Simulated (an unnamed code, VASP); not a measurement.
# TaC in two plane-wave programs

Wanted: the spread between two codes on one cell, functional and k mesh. The cell is taken from a series of runs on this material, whose earlier steps may have relaxed, scaled, displaced or heated it; both programs get it as it stands.

Program: the unnamed code. Level of theory: plane waves, with VASP 6.6.1 beside it; PBEsol. Results are calculated unless marked as measured.

## Step 1: Starting point

It takes space group R-3m (No. 166, trigonal). The conventional cell has a = 3.108 Å, b = 3.108 Å, c = 7.743 Å, α = 90.00°, β = 90.00°, γ = 120.00°. Nearest to C lie 6 Ta at 2.21 Å. Ta has 6 C at 2.21 Å nearest. Farther neighbours are not listed.

## Step 2: unnamed code: zone-centre phonons, PBEsol

The unnamed code runs on its PAW soft_1 files.

Second derivatives magnify differences that forces hide, and they need a tight electronic threshold.

input.yaml

```yaml
crystal:
  lattice:
    - [0.0251743131, 2.2227381105, 2.2227381105]
    - [2.2227381105, 0.0251743131, 2.2227381105]
    - [2.2227381105, 2.2227381105, 0.0251743131]
  atoms:
    - { symbol: C, position: [0.5, 0.5, 0.5] }
    - { symbol: Ta, position: [0.0, 0.0, 0.0] }
kpoints:
  mp_grid: { grid: [16, 16, 16] }
hamiltonian:
  xc: pbesol
  pseudopotentials: { kind: paw, paw: { folder: soft_1 }, xc_functional: pbe }
scf:
  occupations: { method: methfessel_paxton, width: 0.2 }
output:
  eigenvalues: true
phonons:
  method: dfpt
```

Run with:

```
$ dft run input.yaml --threads 4 --pin off --max-ram 10240MiB --backend cpu --events-out ev --progress --plain --runs-dir out
```

Numbers of over 12 decimals in the logs are rounded to 6 here.

What it wrote:

```text
Engine: dft, aarch64-unknown-linux-gnu
Pseudopotentials: kind: paw
Pseudopotential: C, paw, valence charge 4, recommended cutoff 420 eV (normal), soft_1/C.paw
Pseudopotential: Ta, paw, valence charge 13, recommended cutoff 420 eV (normal), soft_1/Ta.paw
Functional definition: PBEsol
  exchange = pbesol_x
  correlation = pbesol_c
Crystal: 2 atoms, lattice volume = 21.590 Å³
Basis set: ecut = 420 eV, 411 PW (Γ), exchange–correlation on 48×48×48 points (8 copies of the dense FFT grid, shifted against one another)
Bands: 13, of which v1, the nominal top of the filled ones, is band 9 counted from 1 (8 counted from 0)
Symmetry: 12 space group operations
k-points: 1098 of 4096 (irreducible under 2 space group operations, time reversal used)
Non-local potential: C, projectors of the file, l = 0: 2, l = 1: 2, l = 2: 1
Non-local potential: Ta, projectors of the file, l = 0: 3, l = 1: 2, l = 2: 2, l = 3: 1
PAW form: soft (Blöchl's): semilocal exchange-correlation on the pseudo side does not see the compensation charge
PAW frozen core: C, regenerated for the run's functional, and the local potential with it (the file was generated under x = pbe(κ = 0.804, μ = 0.219515), c = pbe(β = 0.066725))
PAW frozen core: Ta, regenerated for the run's functional, and the local potential with it (the file was generated under x = pbe(κ = 0.804, μ = 0.219515), c = pbe(β = 0.066725))
PAW one-centre angular grid: C, 110 points (default); XC on 64 Gauss nodes
PAW one-centre angular grid: Ta, 590 points (default); XC on 64 Gauss nodes
Initial density: superposition of atomic densities (chi_scale 0.1, normalization cell, long waves kept (reshape's long-wave potential 0.00 eV rms))
Initial wavefunctions: pseudopotential atomic-orbital guess
Functional: x = pbesol(κ = 0.804, μ = 0.123457), c = pbesol(β = 0.046)
SCF iter   1: F=—  HF=-10056.308261 eV  |F-HF|=—  |Δ(HF+E_count)|=         —  Δρ=1.05e-1  dr2=3.31e0  ethr=3.10e-3  ⟨swp⟩=5.0  Hψ=153948  notcnv=0  defer=2
automatic band count: the SCF goes on with 17 bands, as 13 were too few: they end inside the smearing window of the response
preconditioner: auto → none  [metal: Δε(μ)=0.005 eV  Ē_g=15.490 eV  σ=0.200 eV  W_gap=0.02  n_scr=8 (ndim 8)  ℏωp=24.0 eV  f_vac=0.000  D(μ)=0.65/eV (n_scr^D=0)  sad-step TF]
SCF iter   2: F=—  HF=-10055.948598 eV  |F-HF|=—  |Δ(HF+E_count)|=   3.60e-1  S|Δr|=    0.00e0  Δρ=7.89e-2  dr2=1.89e0  ethr=3.10e-3  ⟨swp⟩=1.4  Hψ=27898  notcnv=0  defer=478
SCF iter   3: F=—  HF=-10055.484457 eV  |F-HF|=—  |Δ(HF+E_count)|=   4.64e-1  S|Δr|=    0.00e0  Δρ=2.02e-2  dr2=1.20e-1  ethr=3.10e-3  ⟨swp⟩=2.0  Hψ=25922  notcnv=0  defer=478
SCF iter   4: F=—  HF=-10055.453173 eV  |F-HF|=—  |Δ(HF+E_count)|=   3.13e-2  S|Δr|=    0.00e0  Δρ=7.81e-4  dr2=8.27e-5  ethr=7.04e-4  ⟨swp⟩=1.1  Hψ=26915  notcnv=0  defer=2842
SCF iter   5: F=—  HF=-10055.453211 eV  |F-HF|=—  |Δ(HF+E_count)|=   3.79e-5  S|Δr|=    0.00e0  Δρ=1.05e-4  dr2=8.62e-7  ethr=4.87e-7  ⟨swp⟩=2.2  Hψ=21926  notcnv=0  defer=2870
SCF iter   6: F=—  HF=-10055.453212 eV  |F-HF|=—  |Δ(HF+E_count)|=   2.59e-7  S|Δr|=    0.00e0  Δρ=1.58e-5  dr2=2.34e-8  ethr=5.07e-9  ⟨swp⟩=2.4  Hψ=23601  notcnv=0  defer=3028
SCF iter   7: F=—  HF=-10055.453212 eV  |F-HF|=—  |Δ(HF+E_count)|=   1.31e-9  S|Δr|=    0.00e0  Δρ=2.73e-6  dr2=1.07e-9  ethr=1.37e-10  ⟨swp⟩=2.3  Hψ=24373  notcnv=0  defer=3028
SCF iter   8: F=-10055.453212 eV  HF=-10055.453212 eV  |F-HF|=1.82e-12  |Δ(HF+E_count)|=  3.09e-11  S|Δr|=    0.00e0  Δρ=2.51e-7  dr2=6.23e-12  ethr=1.00e-12  ⟨swp⟩=9.9  Hψ=98383  notcnv=0
SCF 1 converged in 8 iterations: F = -10055.453212 eV  dr2 = 6.23e-12
  greatest PAW one-centre occupation: 0.999 electrons in one spin orbital (limit 2), on the Ta atom at site 1 (counted from 0), in its partial waves of l = 0
DFPT response loops at Γ: preconditioner auto → Kerker (q_TF=auto, 2.622 Å⁻¹) (partly filled bands, converged f_vac=0.000); β = 1.00, the filter's whole step (`scf.mixing.beta` (0.50) is not read by the response loops under this deck's `scf.mixing.preconditioner`; to damp them name `kerker` or `kerker_dos`, under which they read `scf.mixing.beta`, and type it under 1.00, their step now; both keys bind the ground state too); Broyden in place of MSR1
SCF converged after 8 iterations
Stability not checked: this state was not tested for a lower state beside it, because cold or Methfessel-Paxton smearing, or corrected tetrahedra, fill the levels in a way that the test cannot read (fill_not_monotonic; see scf.lower_state_search)
Free energy (F): -10055.453212 eV
Harris-Foulkes:  -10055.453212 eV  (|F-HF|=1.82e-12)
Internal energy: -10055.455925 eV  (E = F + TS)
E sigma→0 (E₀):  -10055.453890 eV
Entropy (-TS):   0.002713 eV (1.357 meV/atom)
Fermi energy:    20.243394 eV
Step filling:    the computed levels leave a gap of 0.0066 eV = 0.0 smearing widths at the electron count; against every level under it full and every level over it empty, smearing changes F+E_penalty+E_count by +0.703 meV and its σ→0 estimate by +0.024 meV
--- Per-component energies (eV) ---
  E_band       = -59.582333
  E_kinetic    = 481.836099
  E_local      = -533.123475  (includes V_loc(G=0)·N_el)
  E_nonlocal   = 15.122523
  E_hartree    = 191.625329
  E_xc         = -367.431105
  E_vxc        = -293.779749  (∫ρ·V_xc dr)
  E_paw        = -8277.522304  (= ΣΔE_a)
  E_vpaw       = -112.888518  (= ΣTr[D̂ρ^β])
  E_aug_tail   = 0.000121  (compensation charges beyond the density's cutoff)
  E_ewald      = -1566.197927
  E_core_change = 0.234813  (= ΣΔE_core)
  E_smearing   = 0.002713  (= −TS)
  E_closure    = 0.000000  (closes the sum)
  Σ components = -10055.453212   (vs F -10055.453212, Δ=0.00e0)
--- Band table (eV; the first three rows and the last of 1098) ---
  k-point 0: bands = [... 5 lower, 18.7019, 18.9638, 18.9638, 19.7017, 19.8377, 19.8377, 20.9592, 20.9592, ... 4 higher]
  k-point 1: bands = [... 5 lower, 18.3244, 18.5098, 18.7253, 19.3205, 19.4271, 20.1819, 21.8099, 21.8367, ... 4 higher]
  k-point 2: bands = [... 5 lower, 17.2867, 17.6502, 17.8257, 19.4538, 19.6155, 20.5923, 23.1989, 23.2223, ... 4 higher]
  k-point 1097: bands = [... 5 lower, 11.3365, 14.7783, 14.7783, 23.0109, 23.0109, 24.0180, 25.7631, 30.4423, ... 4 higher]
--- Phonons (Γ-DFPT): 2 representative perturbations + reference, on 1098 of 4096 k-points (Σ response iterations 6) ---
  k mesh reduced under 2 symmetry operations, with k and −k counted as one. Each operation leaves every solved perturbation unchanged. A smaller set is not used because it would not reduce the number of displacements times k-points to solve
  ASR residual: 8.815e-5 → 0.000e0 eV/Å²; symmetrization residual: 9.804e-8 eV/Å²
  ASR residual per site (eV/Å²): 8.82e-5 3.56e-5
  Γ frequencies (cm⁻¹): 0.00 0.00 0.00 575.68 580.48 580.48
  non-analytic LO–TO correction: not included (Born effective charges unavailable; polar crystals: no LO–TO splitting at Γ)
```

The job ended after 27 s (4 threads of Arm Neoverse V1, shared host; peak memory 1.2 GiB).

Reading the cycles: dr2 is the Hartree energy of the density residual (eV), the measure of convergence; HF is the Harris–Foulkes estimate of the energy, which meets the free energy F at convergence.

## Step 3: VASP: zone-centre phonons, PBEsol

The same cell, functional, mesh and smearing now go to VASP, with its own data sets.

Lines of VASP's logs that name or quote its potential files are left out.

INCAR

```
SYSTEM = TaC
PREC = Accurate
ENCUT = 600
EDIFF = 1E-08
NELM = 120
ISMEAR = 1
SIGMA = 0.2
LREAL = .FALSE.
ALGO = Normal
GGA = PS
NBANDS = 13
LASPH = .TRUE.
LORBIT = 11
LWAVE = .FALSE.
LCHARG = .FALSE.
ISIF = 2
IBRION = 8
GGA_COMPAT = .FALSE.
KPAR = 2
```

POSCAR

```
TaC
1.0
    0.0251743131      2.2227381105      2.2227381105
    2.2227381105      0.0251743131      2.2227381105
    2.2227381105      2.2227381105      0.0251743131
C Ta
1 1
Direct
    0.5000000000      0.5000000000      0.5000000000
    0.0000000000      0.0000000000      0.0000000000
```

KPOINTS

```
Automatic mesh
0
Gamma
16 16 16
0 0 0
```

Potentials, in the order of the species: C and Ta_pv (PBE family, release 64).

Run with:

```
$ mpirun -np 2 vasp_std
```

What it wrote:

```text
[banner, memory and clock lines left out]
running    2 mpi-ranks, on    1 nodes
 distrk:  each k-point on    1 cores,    2 groups
 distr:  one band on    1 cores,    1 groups

 POSCAR found type information on POSCAR C Ta
 POSCAR found :  2 types and       2 ions
|                                                                             |
|               ----> ADVICE to this user running VASP <----                  |
|                                                                             |
|     You enforced a specific xc type in the INCAR file but a different       |
|     [... a line on the potential file left out ...]
|     I HOPE YOU KNOW WHAT YOU ARE DOING!                                     |
|                                                                             |

 LDA part: xc-table for (Slater+PW92), standard interpolation
 POSCAR, INCAR and KPOINTS ok, starting setup
 FFT: planning ... GRIDC
 FFT: planning ... GRID_SOFT
 FFT: planning ... GRID
 WAVECAR not read
 entering main loop
       N       E                     dE             d eps       ncg     rms          rms(c)
DAV:   1     0.867390610885E+02    0.86739E+02   -0.86727E+03 10842   0.126E+03
DAV:   2    -0.237367150586E+02   -0.11048E+03   -0.10547E+03 13112   0.319E+02
DAV:   3    -0.267395862864E+02   -0.30029E+01   -0.29690E+01 13284   0.465E+01
DAV:   4    -0.267611607376E+02   -0.21574E-01   -0.21550E-01 12021   0.422E+00
DAV:   5    -0.267612985158E+02   -0.13778E-03   -0.13777E-03 13177   0.312E-01    0.259E+01
DAV:   6    -0.235858515324E+02    0.31754E+01   -0.82083E+00 12614   0.261E+01    0.983E+00
DAV:   7    -0.235490435177E+02    0.36808E-01   -0.40753E-01 12662   0.497E+00    0.622E+00
DAV:   8    -0.235207471190E+02    0.28296E-01   -0.10012E-01 12907   0.235E+00    0.110E+00
DAV:   9    -0.235157227414E+02    0.50244E-02   -0.13807E-02 12662   0.747E-01    0.115E-01
DAV:  10    -0.235156880397E+02    0.34702E-04   -0.73123E-04 13360   0.329E-01    0.413E-02
DAV:  11    -0.235156542111E+02    0.33829E-04   -0.59514E-05 12980   0.778E-02    0.931E-03
DAV:  12    -0.235156539164E+02    0.29462E-06   -0.92364E-06 13007   0.264E-02    0.367E-03
DAV:  13    -0.235156535003E+02    0.41617E-06   -0.33882E-07 13311   0.522E-03    0.306E-03
DAV:  14    -0.235156534795E+02    0.20727E-07   -0.79105E-08 13057   0.215E-03    0.282E-04
DAV:  15    -0.235156534863E+02   -0.68007E-08   -0.28325E-09  5901   0.485E-04
   1 F= -.23515653E+02 E0= -.23516525E+02  d E =0.261505E-02
 Linear response reoptimize wavefunctions to high precision
DAV:   1    -0.235156534872E+02   -0.82150E-09   -0.37781E-10  7176   0.178E-04
DAV:   2    -0.235156534872E+02    0.29559E-11   -0.37643E-11  5526   0.533E-05
 Linear response DOF=           2
 Linear response progress:
  Degree of freedom:   1/  2
       N       E                     dE             d eps       ncg     rms          rms(c)
RMM:   1    -0.124373664865E+00   -0.12437E+00    0.33401E-02 63336   0.215E+00
RMM:   2    -0.120024348190E+00    0.43493E-02   -0.34296E-03 49436   0.407E-01    0.151E-01
RMM:   3    -0.120347997420E+00   -0.32365E-03   -0.84237E-04 43785   0.182E-01    0.713E-02
RMM:   4    -0.121216961925E+00   -0.86896E-03   -0.44850E-04 46389   0.127E-01    0.169E-02
RMM:   5    -0.121252978232E+00   -0.36016E-04   -0.18184E-05 51241   0.330E-02    0.330E-03
RMM:   6    -0.121264086516E+00   -0.11108E-04   -0.13860E-06 51433   0.758E-03    0.124E-03
RMM:   7    -0.121255716696E+00    0.83698E-05   -0.17116E-07 52905   0.236E-03    0.223E-04
RMM:   8    -0.121258003795E+00   -0.22871E-05   -0.30223E-08 53658   0.759E-04    0.116E-04
RMM:   9    -0.121256758673E+00    0.12451E-05   -0.10590E-08 52513   0.291E-04    0.144E-05
RMM:  10    -0.121256705470E+00    0.53203E-07   -0.14809E-08 59400   0.903E-05    0.807E-06
RMM:  11    -0.121256774629E+00   -0.69159E-07   -0.44336E-09 55393   0.284E-05    0.177E-06
RMM:  12    -0.121256797686E+00   -0.23056E-07    0.14183E-09 54809   0.105E-05    0.102E-06
RMM:  13    -0.121256794273E+00    0.34129E-08   -0.82650E-10 40982   0.356E-06    0.310E-07
 first order change of Fermi-energy   0.37480E-05
 force on displaced ion       1 direction 1 : -13.931   0.077   0.077
 Linear response progress:
  Degree of freedom:   2/  2
       N       E                     dE             d eps       ncg     rms          rms(c)
RMM:   1    -0.140934205741E+00   -0.14093E+00    0.10882E+01 29290   0.266E+01
RMM:   2    -0.170080577445E+00   -0.29146E-01   -0.27475E-02 44181   0.160E+00    0.120E-01
RMM:   3    -0.169105575699E+00    0.97500E-03   -0.19678E-03 53434   0.340E-01    0.595E-02
RMM:   4    -0.168322513939E+00    0.78306E-03   -0.26645E-04 57088   0.128E-01    0.204E-02
RMM:   5    -0.168077267983E+00    0.24525E-03   -0.23919E-05 57974   0.293E-02    0.475E-03
RMM:   6    -0.168061629114E+00    0.15639E-04   -0.49047E-06 55765   0.101E-02    0.989E-04
RMM:   7    -0.168058454379E+00    0.31747E-05   -0.12092E-06 59322   0.336E-03    0.352E-04
RMM:   8    -0.168059245871E+00   -0.79149E-06   -0.43779E-07 58307   0.140E-03    0.109E-04
RMM:   9    -0.168060455736E+00   -0.12099E-05   -0.33205E-07 56157   0.669E-04    0.381E-05
RMM:  10    -0.168060834028E+00   -0.37829E-06   -0.21626E-07 58027   0.351E-04    0.152E-05
RMM:  11    -0.168060977513E+00   -0.14349E-06   -0.60598E-08 62029   0.184E-04    0.198E-06
RMM:  12    -0.168061007443E+00   -0.29930E-07   -0.34748E-08 60939   0.102E-04    0.182E-06
RMM:  13    -0.168060987267E+00    0.20176E-07   -0.16359E-08 55394   0.604E-05    0.405E-06
RMM:  14    -0.168060982138E+00    0.51293E-08   -0.10435E-08 45804   0.365E-05    0.510E-06
 first order change of Fermi-energy   0.29099E-03
 force on displaced ion       2 direction 1 : -13.928   0.076   0.076
 Linear response finished
```

From OUTCAR (step 3):

```text
ion  position               nearest neighbor table
   1  0.500  0.500  0.500-   2 2.21   2 2.21   2 2.21   2 2.21   2 2.21   2 2.21
   2  0.000  0.000  0.000-   1 2.21   1 2.21   1 2.21   1 2.21   1 2.21   1 2.21

  LATTYP: Found a trigonal (rhomboedric) cell.
 ALAT       =     3.1435271848
 COS(alpha) =     0.5112930188

 Subroutine GETGRP returns: Found 12 space group operations
 (whereof 12 operations were pure point group operations)

The static configuration has the point symmetry D_3d.

 Found    417 irreducible k-points:

   k-points           NKPTS =    417   k-points in BZ     NKDIM =    417   number of bands    NBANDS=     13

   dimension x,y,z NGX =    28 NGY =   28 NGZ =   28
   dimension x,y,z NGXF=    56 NGYF=   56 NGZF=   56

   ENCUT  =  600.0 eV  44.10 Ry    6.64 a.u.   6.28  6.28  6.28*2*pi/ulx,y,z

   NELECT =      15.0000    total number of electrons

 k-points in reciprocal lattice and weights: Automatic mesh
   0.00000000  0.00000000  0.00000000       0.000
   0.06250000 -0.00000000 -0.00000000       0.001
   0.12500000 -0.00000000 -0.00000000       0.001
   0.18750000  0.00000000  0.00000000       0.001
   0.25000000 -0.00000000 -0.00000000       0.001
   0.31250000 -0.00000000 -0.00000000       0.001
   0.37500000  0.00000000  0.00000000       0.001
   0.43750000  0.00000000  0.00000000       0.001
   0.50000000 -0.00000000 -0.00000000       0.001
[...]
-0.43750000  0.50000000  0.43750000       0.001
   0.50000000  0.50000000  0.50000000       0.000

 average (electrostatic) potential at core
       1 -46.6718       2 -34.6927

  Total        0.7413588      0.7413588      0.7413588     -0.3144676     -0.3144676     -0.3144676
  in kB       55.0155314     55.0155314     55.0155314    -23.3363447    -23.3363447    -23.3363447
  external PRESSURE =      55.0155314 kB  Pullay stress =       0.0000000 kB

  energy-cutoff  :      600.00
  volume of cell :       21.59
      direct lattice vectors                 reciprocal lattice vectors
     0.025174313  2.222738110  2.222738110    -0.228805876  0.226243485  0.226243485
     2.222738110  0.025174313  2.222738110     0.226243485 -0.228805876  0.226243485
     2.222738110  2.222738110  0.025174313     0.226243485  0.226243485 -0.228805876

 POSITION                                       TOTAL-FORCE (eV/Angst)
 -----------------------------------------------------------------------------------
      2.23533      2.23533      2.23533         0.000000     -0.000000      0.000000
      0.00000      0.00000      0.00000        -0.000000      0.000000     -0.000000
 -----------------------------------------------------------------------------------
    total drift:                                0.000000      0.000000      0.000000

 Eigenvectors and eigenvalues of the dynamical matrix
 ----------------------------------------------------

   1 f  =   17.434142 THz   109.541948 2PiTHz  581.540395 cm-1    72.101787 meV
             X         Y         Z           dx          dy          dz
      2.235325  2.235325  2.235325    -0.327863   -0.459177    0.787040
      0.000000  0.000000  0.000000     0.084459    0.118286   -0.202745

   2 f  =   17.434142 THz   109.541948 2PiTHz  581.540395 cm-1    72.101787 meV
             X         Y         Z           dx          dy          dz
      2.235325  2.235325  2.235325    -0.719504    0.643689    0.075815
      0.000000  0.000000  0.000000     0.185347   -0.165817   -0.019530

   3 f  =   17.290687 THz   108.640589 2PiTHz  576.755230 cm-1    71.508503 meV
             X         Y         Z           dx          dy          dz
      2.235325  2.235325  2.235325    -0.559095   -0.559095   -0.559095
      0.000000  0.000000  0.000000     0.144035    0.144035    0.144035

   4 f/i=    0.000279 THz     0.001755 2PiTHz    0.009316 cm-1     0.001155 meV
             X         Y         Z           dx          dy          dz
      2.235325  2.235325  2.235325    -0.144035   -0.144035   -0.144035
      0.000000  0.000000  0.000000    -0.559095   -0.559095   -0.559095

   5 f/i=    0.000582 THz     0.003659 2PiTHz    0.019426 cm-1     0.002409 meV
             X         Y         Z           dx          dy          dz
      2.235325  2.235325  2.235325    -0.200522    0.069307    0.131216
      0.000000  0.000000  0.000000    -0.778413    0.269043    0.509370

   6 f/i=    0.000582 THz     0.003659 2PiTHz    0.019426 cm-1     0.002409 meV
             X         Y         Z           dx          dy          dz
      2.235325  2.235325  2.235325    -0.035743    0.191529   -0.155786
      0.000000  0.000000  0.000000    -0.138753    0.743502   -0.604749

 ELASTIC MODULI CONTR FROM IONIC RELAXATION (kBar)
 Direction    XX          YY          ZZ          XY          YZ          ZX
 --------------------------------------------------------------------------------
 XX           0.0000      0.0000      0.0000      0.0000      0.0000      0.0000
 YY           0.0000      0.0000      0.0000      0.0000      0.0000      0.0000
 ZZ           0.0000      0.0000      0.0000      0.0000      0.0000      0.0000
 XY           0.0000      0.0000      0.0000      0.0000      0.0000      0.0000
 YZ           0.0000      0.0000      0.0000      0.0000      0.0000      0.0000
 ZX           0.0000      0.0000      0.0000      0.0000      0.0000      0.0000
 --------------------------------------------------------------------------------
```

## Step 4: Comparison

Known differences besides the potentials themselves: the data sets hold 17 valence electrons in the unnamed code (on its PAW soft_1 files) and 15 in VASP; the cutoff is 420 eV in the unnamed code and 600 eV in VASP; the unnamed code makes its cores anew for this functional, VASP keeps those of its PBE data sets. Total energies have different zeros and are not compared.

Both answers:

| quantity | unnamed code | VASP | difference |
| --- | --- | --- | --- |
| optical mode 1 (cm⁻¹) | 575.7 | 576.8 | -0.19 % |
| optical mode 2 to 3 (cm⁻¹) | 580.5 | 581.5 | -0.18 % |

Modes are paired by rising frequency, not by their patterns, so a pair may set unlike modes beside each other; they are those without the splitting of longitudinal modes.

## Step 5: Results

| Item | Value |
| --- | --- |
| r.m.s. difference of the optical zone-centre modes, each program's sorted by frequency (zone-centre phonons, PBEsol) | 1.1 cm⁻¹ |

**Reading.** The r.m.s. difference of the optical zone-centre modes, each program's sorted by frequency is 1.1 cm⁻¹ (zone-centre phonons, PBEsol). The data sets hold unlike numbers of valence electrons (17 in the unnamed code and 15 in VASP), so part of the differences may come from the potentials. How closely two codes agree says nothing of how well the functional describes the real material.

[Lines on the potential files, build, host, timing and source positions are cut from VASP's logs without a mark.]

[Logs are printed without paths, hosts, clocks, repeated set-up lines and the standing remarks that a program may print on its own settings, such as how far it seeks lower states.]

[Hosts, paths, dates, database ids (printed as entryN), source tags and the programs' standing remarks are cut or masked in the printed files.]

[VASP runs that did not converge can be left out without a line of their own.]
